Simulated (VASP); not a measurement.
**Dynamics of Sn at finite temperature**

Wanted: temperature and structure of Sn along a short trajectory. The start is a computed cell from the Materials Project.

Method: PBEsol; plane waves and PAW (Sn), in VASP 6.6.1.

This is a report of a sequence of runs, with most program output left out.

### 1. Starting point

Symmetry: I4_1/amd, No. 141, tetragonal system. The conventional cell has a = 5.880 Å, b = 5.880 Å, c = 3.199 Å, α = 90.00°, β = 90.00°, γ = 90.00°. Nearest to Sn lie 6 Sn at 3.05 to 3.20 Å.

### 2. Relax the host

The later steps need the crystal at this functional's own lattice; a raised cutoff keeps the stress reliable while the cell changes.

Contents of INCAR:

```
SYSTEM = Sn
PREC = Accurate
ENCUT = 350
EDIFF = 1E-06
NELM = 120
ISMEAR = 1
SIGMA = 0.15
LREAL = .FALSE.
ALGO = Normal
GGA = PS
NBANDS = 10
LORBIT = 11
LWAVE = .FALSE.
LCHARG = .FALSE.
KPAR = 4
IBRION = 2
NSW = 40
ISIF = 3
EDIFFG = -0.02
POTIM = 0.4
```

Contents of POSCAR:

```
Sn
1.0
   -2.9401404553      2.9401404553      1.5993019889
    2.9401404553     -2.9401404553      1.5993019889
    2.9401404553      2.9401404553     -1.5993019889
Sn
2
Direct
    0.0000000000      0.0000000000      0.0000000000
    0.7500000000      0.2500000000      0.5000000000
```

Contents of KPOINTS:

```
Automatic mesh
0
Gamma
12 12 12
0 0 0
```

PAW data sets: Sn (PBE family, release 64).

Command:

```
> mpirun -np 4 vasp_std
```

Elapsed: 14 s, on 4 MPI ranks of AMD EPYC 9R14 (Zen 4), shared host; peak memory 0.68 GiB.

The PAW data sets were made with PBE, which is usual practice but a small mismatch for other functionals. The data set Sn keeps the semicore shell frozen, which is cheaper and a little less accurate. The run keeps the 16 symmetry operations of its start, so it cannot find a distortion of lower symmetry.

Relaxation path:

```csv
step,energy less that of the first step (eV),largest force (eV/Å),pressure (GPa),volume (Å³)
1,0.0000,0.0000,-1.48,55.30
2,-0.0072,0.0000,0.12,53.68
3,-0.0072,0.0000,0.00,53.79
```

```csv
"conventional cell, symmetrised",before,after,change
a (Å),5.880,5.827,-0.9 %
b (Å),5.880,5.827,-0.9 %
c (Å),3.199,3.169,-0.9 %
volume (Å³/atom),27.65,26.89,-2.7 %
```

The relaxed structure:

```cif
data_structure
_symmetry_space_group_name_H-M 'P 1'
_symmetry_Int_Tables_number 1
_cell_length_a 4.4141
_cell_length_b 4.4141
_cell_length_c 4.4141
_cell_angle_alpha 97.402
_cell_angle_beta 97.402
_cell_angle_gamma 137.931
_cell_volume 53.79
loop_
_atom_site_label
_atom_site_type_symbol
_atom_site_fract_x
_atom_site_fract_y
_atom_site_fract_z
_atom_site_occupancy
Sn1 Sn 0.00000 0.00000 0.00000 1
Sn2 Sn 0.75000 0.25000 0.50000 1
```

This step gave:

```yaml
electronic_cycles: 19
electrons: 8
free_energy_toten: -8.490 eV
energy_at_zero_smearing: -8.490 eV
fermi_energy: 5.196 eV
labelled_metallic_from_the_levels_on_this_mesh: yes
```

The run ended after 3 ionic steps, 0.007 eV below its first step, once forces and stress met EDIFFG = -0.02.

### 3. Molecular dynamics

System of this step: Sn. The structure is tetragonal, space group I4_1/amd (No. 141). Conventional cell: a = 5.827 Å, b = 5.827 Å, c = 3.169 Å, α = 90.00°, β = 90.00°, γ = 90.00°. Nearest to Sn lie 6 Sn at 3.02 to 3.17 Å.

Few k-points, a looser threshold and, at fixed cell, a modest cutoff make many steps affordable, at some cost in the accuracy of forces and more in that of pressure. The electronic smearing is set to the highest ionic temperature of the stage, and to no less than 300 K.

Contents of INCAR:

```
SYSTEM = Sn
PREC = Normal
ENCUT = 220
EDIFF = 1E-04
NELM = 120
ISMEAR = -1
SIGMA = 0.0259
LREAL = Auto
ALGO = VeryFast
GGA = PS
NBANDS = 72
LWAVE = .FALSE.
LCHARG = .FALSE.
NCORE = 4
IBRION = 0
NSW = 210
POTIM = 2
TEBEG = 300
TEEND = 300
ISYM = 0
ISIF = 3
NELMIN = 4
MAXMIX = 40
NBLOCK = 1
RANDOM_SEED = 894883 0 0
NWRITE = 1
MDALGO = 3
LANGEVIN_GAMMA = 10
LANGEVIN_GAMMA_L = 10
PMASS = 100
PSTRESS = 0
```

Contents of POSCAR:

```
Sn
1.0
   -5.8265599566      5.8265599566      3.1687312412
    8.7398399349     -8.7398399349      4.7530968618
    5.8265599566      5.8265599566     -3.1687312412
Sn
24
Direct
    0.0000000000      0.0000000000      0.0000000000
    0.0000000000      0.0000000000      0.5000000000
    0.0000000000      0.3333333333      0.0000000000
    0.0000000000      0.3333333333      0.5000000000
    0.0000000000      0.6666666667      0.0000000000
    0.0000000000      0.6666666667      0.5000000000
    0.5000000000      0.0000000000      0.0000000000
    0.5000000000      0.0000000000      0.5000000000
    0.5000000000      0.3333333333      0.0000000000
    0.5000000000      0.3333333333      0.5000000000
    0.5000000000      0.6666666667      0.0000000000
    0.5000000000      0.6666666667      0.5000000000
    0.3750000000      0.0833333333      0.2500000000
    0.3750000000      0.0833333333      0.7500000000
    0.3750000000      0.4166666667      0.2500000000
    0.3750000000      0.4166666667      0.7500000000
    0.3750000000      0.7500000000      0.2500000000
    0.3750000000      0.7500000000      0.7500000000
    0.8750000000      0.0833333333      0.2500000000
    0.8750000000      0.0833333333      0.7500000000
    0.8750000000      0.4166666667      0.2500000000
    0.8750000000      0.4166666667      0.7500000000
    0.8750000000      0.7500000000      0.2500000000
    0.8750000000      0.7500000000      0.7500000000
```

Contents of KPOINTS:

```
Automatic mesh
0
Gamma
2 2 2
0 0 0
```

Command:

```
> mpirun -np 4 vasp_std
```

Wall time 15 min (4 MPI ranks); peak memory 0.61 GiB.

Under PSTRESS the energies of the steps are enthalpies, with the pressure-volume term.

Rows from the run:

```csv
time (fs),T (K),potential (meV/atom)
2.0,302,0.0
30.0,234,8.0
58.0,269,16.2
86.0,203,24.2
114.0,201,26.8
142.0,306,24.2
170.0,294,28.8
198.0,242,32.2
224.0,226,27.8
252.0,226,26.8
280.0,234,27.2
308.0,234,22.9
336.0,314,21.0
364.0,325,24.2
392.0,295,25.7
420.0,259,26.7
```

Positions (Å) and forces (eV/Å) at 420.0 fs:

```xyz
24
Lattice="-5.687 5.740 3.323 9.036 -8.505 4.625 5.867 5.867 -3.191" Properties=species:S:1:pos:R:3:forces:R:3 pbc="T T T"
Sn    9.045    2.926    4.761    0.035   -0.017    0.039
Sn   -2.912    8.340    1.888    0.507   -0.200   -0.311
Sn    3.154    8.699    1.680   -0.692   -0.239    0.265
Sn    6.018   -0.065    0.069   -0.217    0.618   -0.185
Sn    6.230    5.865    3.027   -0.257   -0.088    0.289
Sn    8.854   -2.666    1.468   -0.062   -0.037    0.039
Sn    3.060    8.352   -1.378   -0.228    0.322   -0.236
Sn    8.842   -2.949    4.753    0.395   -0.006   -0.053
Sn    5.945    5.786   -0.100    0.266    0.056    0.100
Sn    3.046    2.913    1.569    0.323   -0.349    0.461
Sn    3.107   -2.574    4.810   -0.075   -0.159   -0.007
Sn    6.227   -0.037    3.375    0.141    0.521   -0.308
Sn    0.153    2.740    1.136   -0.397   -0.206   -0.187
Sn    2.968    5.451   -0.676   -0.188    0.217    0.110
Sn    3.225   -0.073    2.563   -0.131    0.315    0.119
Sn    5.996    2.913    0.903    0.106   -0.118   -0.072
Sn    5.990   -2.869    3.996   -0.089   -0.538    0.400
Sn    9.191    0.271    2.321   -0.153   -0.106    0.107
Sn   -2.887    5.450    2.774    0.276   -0.065   -0.199
Sn    0.172    8.373    0.972   -0.140    0.349    0.038
Sn    0.092    2.962    4.323    0.626   -0.636   -0.217
Sn    3.169    5.733    2.461    0.066    0.308    0.062
Sn    3.321    0.270    5.853   -0.155   -0.007   -0.157
Sn    6.090    2.958    4.075    0.048    0.060   -0.096
```

Numbers from this step:

| Property | Result |
| --- | --- |
| electronic cycles | 855 |
| electrons | 96 |
| mean temperature over the second half | 265.8 K |
| mean potential energy over the second half | -4.226 eV/atom |
| mean volume | 27.28 Å³/atom |
| mean pressure | -0.1838 GPa |

Second half of the stage. Pair distribution g(r), Sn-Sn against r; read off at these points:

```csv
r (Å),"pair distribution g(r), Sn-Sn"
0.04,0
0.21,0
0.39,0
0.56,0
0.64,0
0.81,0
0.99,0
1.16,0
1.33,0
1.50,0
1.67,0
1.84,0
1.93,0
2.10,0
2.27,0
2.44,0
2.61,0
2.79,0.008
2.96,2.8
3.04,4.47
3.21,2.16
3.39,0.5
3.56,0.534
3.73,1.34
3.90,1.08
4.07,0.706
4.16,0.729
4.33,1.36
4.41,1.91
4.50,1.59
4.67,1.25
4.84,0.951
5.01,0.739
5.19,0.307
5.36,0.069
5.44,0.016
5.61,0.165
5.79,0.663
5.96,0.958
```

From every step, with the plain mean of all displacements taken off; figures from the saved frames alone differ a little. The mean square displacement, Sn by time:

```csv
time (fs),"mean square displacement, Sn (Å²)"
20,0.00245
40,0.0077
60,0.0145
80,0.0217
100,0.028
120,0.0324
140,0.0355
160,0.0405
180,0.0451
200,0.047
220,0.0473
240,0.0476
260,0.048
280,0.0496
300,0.0509
320,0.0505
340,0.0487
360,0.0498
380,0.0503
400,0.051
```

### 4. What came out

* stage 1 (npt, 300 to 300 K): mean temperature over the second half 266 K, mean pressure -0.184 GPa, mean volume 27.3 Å³/atom

What this shows: Over the second half of the last stage the temperature averages 266 K, against a target of 300 K at its end. The stage lasts 418 fs, and over its second half the mean square displacements average 0.049 Å² for Sn. In the last stage all atoms vibrate about fixed places. The run is short and the cell small, so averages carry sampling noise and a crystal can overheat past its melting point. The mean temperature lies 11 % under its target: the short run had not settled, so its averages are not those of equilibrium. Pair distances beyond half the cell's width count periodic images.

[Lines on the potential files, build, host, timing and source positions are cut from VASP's logs without a mark.]

[Logs are printed without paths, hosts, clocks, repeated set-up lines and the standing remarks that a program may print on its own settings, such as how far it seeks lower states.]

[Hosts, paths, dates, database ids (printed as entryN), source tags and the programs' standing remarks are cut or masked in the printed files.]

[Runs that stopped without an error message from VASP are left out.]
